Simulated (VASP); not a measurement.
# YSe in VASP: notebook

Runs on YSe. Level: r2SCAN. Tasks: single point.

Everything below comes from runs of VASP 6.6.1. Logs are shortened: lines on timing, memory, paths and dates and some standing lists are left out, and cuts for length are marked.

### 1 The cell of the first run

The structure is cubic, space group Fm-3m (No. 225). Conventional cell: a = 5.703 Å, b = 5.703 Å, c = 5.703 Å, α = 90.00°, β = 90.00°, γ = 90.00°. Within 3.8 Å of Y (site symmetry m-3m) lie 6 Se at 2.85 Å. Se (site symmetry m-3m) has 6 Y at 2.85 Å within 3.8 Å.

### 2 Single point, r2SCAN

Contents of POSCAR:

```
YSe
1.0
    0.0000000000      2.8515000000      2.8515000000
    2.8515000000      0.0000000000      2.8515000000
    2.8515000000      2.8515000000      0.0000000000
Y Se
1 1
Direct
    0.5000000000      0.5000000000      0.5000000000
    0.0000000000      0.0000000000      0.0000000000
```

Contents of INCAR.step1:

```
SYSTEM = YSe
ALGO     = Normal         ! electronic algorithm
EDIFF    = 1E-4           ! SCF threshold, eV
ENCUT    = 520            ! plane-wave cutoff, eV
GGA      = PE             ! functional
ISMEAR   = -1             ! smearing method
LASPH    = .True.         ! aspherical terms in the spheres
LCHARG   = .False.        ! write CHGCAR
LREAL    = .False.        ! projectors in reciprocal space
LWAVE    = .True.         ! write WAVECAR
NBANDS   = 16             ! bands
NELM     = 80             ! most SCF steps
PREC     = Accurate       ! precision mode
SIGMA    = 0.1            ! smearing width, eV
```

Contents of INCAR.step2:

```
SYSTEM = YSe
ALGO     = Normal         ! electronic algorithm
EDIFF    = 1E-6           ! SCF threshold, eV
ENCUT    = 520            ! plane-wave cutoff, eV
ISIF     = 2              ! what is computed and relaxed
ISMEAR   = -1             ! smearing method
ISTART   = 1            
LASPH    = .True.         ! aspherical terms in the spheres
LCHARG   = .True.         ! write CHGCAR
LELF     = .True.         ! ELF
LMIXTAU  = .True.       
LREAL    = .False.        ! projectors in reciprocal space
LVHAR    = .True.       
LWAVE    = .False.        ! write WAVECAR
METAGGA  = R2SCAN         ! meta-GGA
NBANDS   = 16             ! bands
NELM     = 80             ! most SCF steps
PREC     = Accurate       ! precision mode
SIGMA    = 0.1            ! smearing width, eV
```

Contents of KPOINTS:

```
k-points
0
Gamma
  11 11 11
  0 0 0
```

Potentials or basis: VASP PAW PBE potentials, release 64 (Y_sv, Se).

The run is started by

```
$ cat potpaw_PBE.64/Y_sv/POTCAR potpaw_PBE.64/Se/POTCAR > POTCAR
$ cp INCAR.step1 INCAR
$ mpirun -np 1 vasp_std > vasp.out
$ cp INCAR.step2 INCAR
$ mpirun -np 1 vasp_std > vasp.out
```

OUTCAR:

```text
SYSTEM = YSe
   EDIFF = 1E-6
   ENCUT = 520
   ISIF = 2
   ISMEAR = -1
   ISTART = 1
   LASPH = .True.
   LREAL = .False.
   METAGGA = R2SCAN
   NELM = 80
   PREC = Accurate

 ion  position               nearest neighbor table
   1  0.500  0.500  0.500-   2 2.85   2 2.85   2 2.85   2 2.85   2 2.85   2 2.85
   2  0.000  0.000  0.000-   1 2.85   1 2.85   1 2.85   1 2.85   1 2.85   1 2.85

  LATTYP: Found a face centered cubic cell.
 ALAT       =     5.7030000000

  Lattice vectors:

 A1 = (   0.0000000000,   2.8515000000,   2.8515000000)
 A2 = (   2.8515000000,   0.0000000000,   2.8515000000)
 A3 = (   2.8515000000,   2.8515000000,   0.0000000000)

Analysis of symmetry for initial positions (statically):
=====================================================================
 Subroutine PRICEL returns:
 Original cell was already a primitive cell.

 Routine SETGRP: Setting up the symmetry group for a
 face centered cubic supercell.

 Subroutine GETGRP returns: Found 48 space group operations
 (whereof 48 operations were pure point group operations)
 out of a pool of 48 trial point group operations.

The static configuration has the point symmetry O_h .

Analysis of symmetry for dynamics (positions and initial velocities):
=====================================================================
 Subroutine PRICEL returns:
 Original cell was already a primitive cell.

 Routine SETGRP: Setting up the symmetry group for a
 face centered cubic supercell.

 Subroutine GETGRP returns: Found 48 space group operations
 (whereof 48 operations were pure point group operations)
 out of a pool of 48 trial point group operations.

The dynamic configuration has the point symmetry O_h .

 Subroutine INISYM returns: Found 48 space group operations
 (whereof 48 operations are pure point group operations),
 and found     1 'primitive' translations

----------------------------------------------------------------------------------------

                                     Primitive cell

  volume of cell :      46.3714

  direct lattice vectors                    reciprocal lattice vectors
     0.000000000  2.851500000  2.851500000    -0.175346309  0.175346309  0.175346309
     2.851500000  0.000000000  2.851500000     0.175346309 -0.175346309  0.175346309
     2.851500000  2.851500000  0.000000000     0.175346309  0.175346309 -0.175346309

  length of vectors
     4.032629973  4.032629973  4.032629973     0.303708716  0.303708716  0.303708716

  position of ions in fractional coordinates (direct lattice)
     0.500000000  0.500000000  0.500000000
     0.000000000  0.000000000  0.000000000

  ion indices of the primitive-cell ions
   primitive index   ion index
                 1           1
                 2           2

----------------------------------------------------------------------------------------

 KPOINTS: k-points

Automatic generation of k-mesh.
 Grid dimensions read from file:
 generate k-points for:   11   11   11

 Generating k-lattice:

  Cartesian coordinates                     Fractional coordinates (reciprocal lattice)
    -0.015940574  0.015940574  0.015940574     0.090909091  0.000000000  0.000000000
     0.015940574 -0.015940574  0.015940574     0.000000000  0.090909091  0.000000000
     0.015940574  0.015940574 -0.015940574     0.000000000  0.000000000  0.090909091

  Length of vectors
     0.027609883  0.027609883  0.027609883

  Shift w.r.t. Gamma in fractional coordinates (k-lattice)
     0.000000000  0.000000000  0.000000000

 Subroutine IBZKPT returns following result:
 ===========================================

 Found     56 irreducible k-points:

 Following reciprocal coordinates:
            Coordinates               Weight
  0.000000  0.000000  0.000000      1.000000
  0.090909  0.000000  0.000000      8.000000
  0.181818  0.000000  0.000000      8.000000
  0.272727  0.000000  0.000000      8.000000
  0.363636  0.000000  0.000000      8.000000
  0.454545  0.000000  0.000000      8.000000
[... 16 lines left out ...]
 -0.272727  0.181818  0.000000     24.000000
 -0.181818  0.181818  0.000000     12.000000
 [... further k-points ...]
   k-points           NKPTS =     56   k-points in BZ     NKDIM =     56   number of bands    NBANDS=     16
   number of dos      NEDOS =    301   number of ions     NIONS =      2
   total plane-waves  NPLWV =  27000
   dimension x,y,z NGX =    30 NGY =   30 NGZ =   30
   dimension x,y,z NGXF=    60 NGYF=   60 NGZF=   60
   ions per type =               1   1
   NGX,Y,Z   is equivalent  to a cutoff of  12.37, 12.37, 12.37 a.u.
   NGXF,Y,Z  is equivalent  to a cutoff of  24.74, 24.74, 24.74 a.u.
 SYSTEM =  YSe
   PREC   = accura    normal or accurate (medium, high low for compatibility)
   ISTART =      1    job   : 0-new  1-cont  2-samecut
   ICHARG =      0    charge: 1-file 2-atom 10-const
   ISPIN  =      1    spin polarized calculation?
   LNONCOLLINEAR =      F non collinear calculations
   LSORBIT =      F    spin-orbit coupling
   LASPH  =      T    aspherical Exc in radial PAW
   ENCUT  =  520.0 eV  38.22 Ry    6.18 a.u.   7.50  7.50  7.50*2*pi/ulx,y,z
   NELM   =     80;   NELMIN=  2; NELMDL=  0     # of ELM steps
   EDIFF  = 0.1E-05   stopping-criterion for ELM
   LREAL  =      F    real-space projection
   EDIFFG = 0.1E-04   stopping-criterion for IOM
   NSW    =      0    number of steps for IOM
   IBRION =     -1    ionic relax: 0-MD 1-quasi-New 2-CG
   NFREE  =      0    steps in history (QN), initial steepest desc. (CG)
   ISIF   =      2    stress and relaxation
   ISYM   =      2    0-nonsym 1-usesym 2-fastsym
   POTIM  = 0.5000    time-step for ionic-motion
   TEBEG  =    0.0;   TEEND  =   0.0 temperature during run
   PSTRESS=    0.0 pullay stress
   NELECT =      17.0000    total number of electrons
   NUPDOWN=      -1.0000    fix difference up-down
   EMIN   =  10.00;   EMAX   =-10.00  energy-range for DOS
   EFERMI =   0.00;   METHOD = LEGACY
   ISMEAR =    -1;   SIGMA  =   0.10  broadening in eV -4-tet -1-fermi 0-gaus
   EFERMI_NEDOS =   21; number of points for ismear=-14 and -15
   IALGO  =     38    algorithm
   IMIX   =      4    mixing-type and parameters
     AMIX     =   0.40;   BMIX     =  1.00
     AMIX_MAG =   1.60;   BMIX_MAG =  1.00
  volume/ion in A,a.u.               =      23.19       156.46
  Fermi-wavevector in a.u.,A,eV,Ry     =   1.171677  2.214148 18.678433  1.372826
  Thomas-Fermi vector in A             =   2.308117
   LORBIT       =      0    0 simple, 1 ext, 2 COOP (PROOUT), +10 PAW based schemes
   METAGGA = R2SCAN    functional components
   LHFCALC =     F    Hartree Fock is set to
   AEXX    =    0.0000 exact exchange contribution
   IVDW    =     0    specifies the selected vdW correction
   LEPSILON=     F    determine dielectric tensor
   LRPA    =     F    only Hartree local field effects (RPA)
 non-spin polarized calculation
  energy-cutoff  :      520.00
  volume of cell :       46.37
 maximum number of plane-waves:      1273
 NGX is ok and might be reduce to    30
   NGX = 15   NGY = 15   NGZ = 15

 number of electron      17.0000002 magnetization

 Free energy of the ion-electron system (eV)
  ---------------------------------------------------
  ext. energy  EPLUGINS =         0.00000000
  ---------------------------------------------------
  free energy    TOTEN  =       -38.63065922 eV

  energy without entropy =      -38.59767278  energy(sigma->0) =      -38.61416600

 E-fermi :   6.3739     XC(G=0): -10.7865

 val. band max:        6.3436540681   @ k =   0.4545   0.1818   0.0000
 cond. band min:       6.3744569557   @ k =  -0.0909   0.0909   0.0000
 fundamental gap:      0.0308028875
 Fermi energy:         6.3739175786

 k-point     1 :       0.0000    0.0000    0.0000
  band No.  band energies     occupation
      1     -38.9757      2.00000
      2     -18.2889      2.00000
      3     -18.2889      2.00000
      4     -18.2889      2.00000
      5      -9.7252      2.00000
      6       2.8753      2.00000
[... 8 lines left out ...]
     15      12.9292      0.00000
     16      18.6694      0.00000

 k-point     2 :       0.0909    0.0000    0.0000
  band No.  band energies     occupation
      1     -38.9742      2.00000
      2     -18.3155      2.00000
      3     -18.2903      2.00000
      4     -18.2903      2.00000
      5      -9.6433      2.00000
      6       2.3609      2.00000
[... 8 lines left out ...]
     15      13.2740      0.00000
     16      17.7065      0.00000

 k-point     3 :       0.1818    0.0000    0.0000
  band No.  band energies     occupation
      1     -38.9703      2.00000
      2     -18.3853      2.00000
      3     -18.2941      2.00000
      4     -18.2941      2.00000
      5      -9.4181      2.00000
      6       1.3289      2.00000
[... 8 lines left out ...]
     15      13.9976      0.00000
     16      16.4658      0.00000

 k-point     4 :       0.2727    0.0000    0.0000
  band No.  band energies     occupation
      1     -38.9651      2.00000
      2     -18.4739      2.00000
      3     -18.2990      2.00000
      4     -18.2990      2.00000
      5      -9.1082      2.00000
      6       0.2987      2.00000
[... 8 lines left out ...]
     15      14.0147      0.00000
     16      15.2699      0.00000
[... 324 lines left out ...]
 k-point    22 :      -0.3636    0.1818    0.0000
  band No.  band energies     occupation
      1     -38.9559      2.00000
      2     -18.5487      2.00000
      3     -18.3660      2.00000
      4     -18.3126      2.00000
      5      -8.7188      2.00000
      6      -0.5322      2.00000
[... 8 lines left out ...]
     15      13.5726      0.00000
     16      13.9891      0.00000

 k-point    23 :      -0.2727    0.1818    0.0000
  band No.  band energies     occupation
      1     -38.9590      2.00000
      2     -18.5112      2.00000
      3     -18.3622      2.00000
      4     -18.3015      2.00000
      5      -8.8588      2.00000
      6      -0.2686      2.00000
[... 8 lines left out ...]
     15      13.9560      0.00000
     16      14.4844      0.00000

 k-point    24 :      -0.1818    0.1818    0.0000
  band No.  band energies     occupation
      1     -38.9634      2.00000
      2     -18.4626      2.00000
      3     -18.3433      2.00000
      4     -18.2932      2.00000
      5      -9.0681      2.00000
      6       0.2024      2.00000
[... 8 lines left out ...]
     15      14.3145      0.00000
     16      14.3557      0.00000

 [... further k-points ...]

------------------------ aborting loop because EDIFF is reached ----------------------------------------

  FORCE on cell =-STRESS in cart. coord.  units (eV):
  Direction    XX          YY          ZZ          XY          YZ          ZX
  --------------------------------------------------------------------------------------
  -------------------------------------------------------------------------------------
  Total        0.7850326      0.7850326      0.7850326     -0.0000000     -0.0000000      0.0000000
  in kB       27.1236497     27.1236497     27.1236497     -0.0000000     -0.0000000      0.0000000
  external PRESSURE =      27.1236497 kB  Pullay stress =       0.0000000 kB

 VOLUME and BASIS-vectors are now :
 -----------------------------------------------------------------------------
  energy-cutoff  :      520.00
  volume of cell :       46.37
      direct lattice vectors                 reciprocal lattice vectors
     0.000000000  2.851500000  2.851500000    -0.175346309  0.175346309  0.175346309
     2.851500000  0.000000000  2.851500000     0.175346309 -0.175346309  0.175346309
     2.851500000  2.851500000  0.000000000     0.175346309  0.175346309 -0.175346309

 POSITION                                       TOTAL-FORCE (eV/Angst)
 -----------------------------------------------------------------------------------
      2.85150      2.85150      2.85150        -0.000000     -0.000000     -0.000000
      0.00000      0.00000      0.00000         0.000000      0.000000      0.000000
 -----------------------------------------------------------------------------------
    total drift:                                0.000000     -0.000000      0.000000

  FREE ENERGIE OF THE ION-ELECTRON SYSTEM (eV)
  ---------------------------------------------------
  free  energy   TOTEN  =       -38.6306592191 eV

  energy  without entropy=      -38.5976727846  energy(sigma->0) =      -38.61416600
```

Run time: 97 s. Hardware: 1 thread of Intel Xeon 6975P-C (Granite Rapids), shared host; peak memory 0.21 GiB.

Results:

| Item | Value |
| --- | --- |
| Free energy | -38.6307 eV |
| Pressure | 2.7 GPa |
| Band gap on the k mesh | zero (an odd number of electrons rules out a gap without spin polarisation) |

Caveat: the PAW data sets were made with another functional, which shifts forces and pressure a little; an odd number of electrons without spin polarisation forces a metal; a magnetic or distorted state may lie lower.

### 3 Single point, r2SCAN

This run uses another cell than the first one, of 20.93 Å³/atom.

Contents of POSCAR:

```
YSe
1.0
    0.0000000000      2.7089250000      2.8515000000
    2.7089250000      0.0000000000      2.8515000000
    2.7089250000      2.7089250000      0.0000000000
Y Se
1 1
Direct
    0.5000000000      0.5000000000      0.5000000000
    0.0000000000      0.0000000000      0.0000000000
```

Contents of INCAR.step1:

```
ALGO = Normal
EDIFF = 1E-4
ENCUT = 520
GGA = PE
ISMEAR = -1
LASPH = True
LCHARG = False
LREAL = False
LWAVE = True
NBANDS = 16
NELM = 100
PREC = Accurate
SIGMA = 0.1
```

Contents of INCAR.step2:

```
ALGO = Normal
EDIFF = 1E-6
ENCUT = 520
ISIF = 2
ISMEAR = -1
ISTART = 1
LASPH = True
LCHARG = False
LMIXTAU = True
LREAL = False
LWAVE = False
METAGGA = R2SCAN
NBANDS = 16
NELM = 100
PREC = Accurate
SIGMA = 0.1
```

Contents of KPOINTS:

```
k-points
0
Gamma
  11 11 11
```

Potentials or basis: VASP PAW PBE potentials, release 64 (Y_sv, Se).

The run is started by

```
$ cat potpaw_PBE.64/Y_sv/POTCAR potpaw_PBE.64/Se/POTCAR > POTCAR
$ cp INCAR.step1 INCAR
$ mpirun -np 1 vasp_std > vasp.out
$ cp INCAR.step2 INCAR
$ mpirun -np 1 vasp_std > vasp.out
```

Run time: 3.1 min. Hardware: 1 thread of Intel Xeon 6975P-C (Granite Rapids), shared host; peak memory 0.24 GiB.

Results (log left out):

```
Free energy            : -38.3259 eV
Pressure               : 15.7 GPa
Band gap on the k mesh : zero (an odd number of electrons rules out a gap without spin polarisation)
```

Stress tensor (GPa, compression positive):
```
20.84  0.00  0.00
 0.00 20.84  0.00
 0.00  0.00  5.45
```

Levels at points of the mesh, in eV from the Fermi level:
| k point | band 5 | band 6 | band 7 | band 8 | band 9 | band 10 | band 11 | band 12 | band 13 | band 14 |
| --- | --- | --- | --- | --- | --- | --- | --- | --- | --- | --- |
| (0.00, 0.00, 0.00) | -16.46 | -3.54 | -3.34 | -3.34 | -0.64 | -0.12 | -0.12 | 0.33 | 0.79 | 2.31 |

Caveat: the stress differs along the axes, from 5 to 21 GPa; the PAW data sets were made with another functional, which shifts forces and pressure a little; an odd number of electrons without spin polarisation forces a metal; a magnetic or distorted state may lie lower.

(Part 1 of 2 ends here.)

The gap in the log of VASP goes by the Fermi energy; the results here count the filled bands.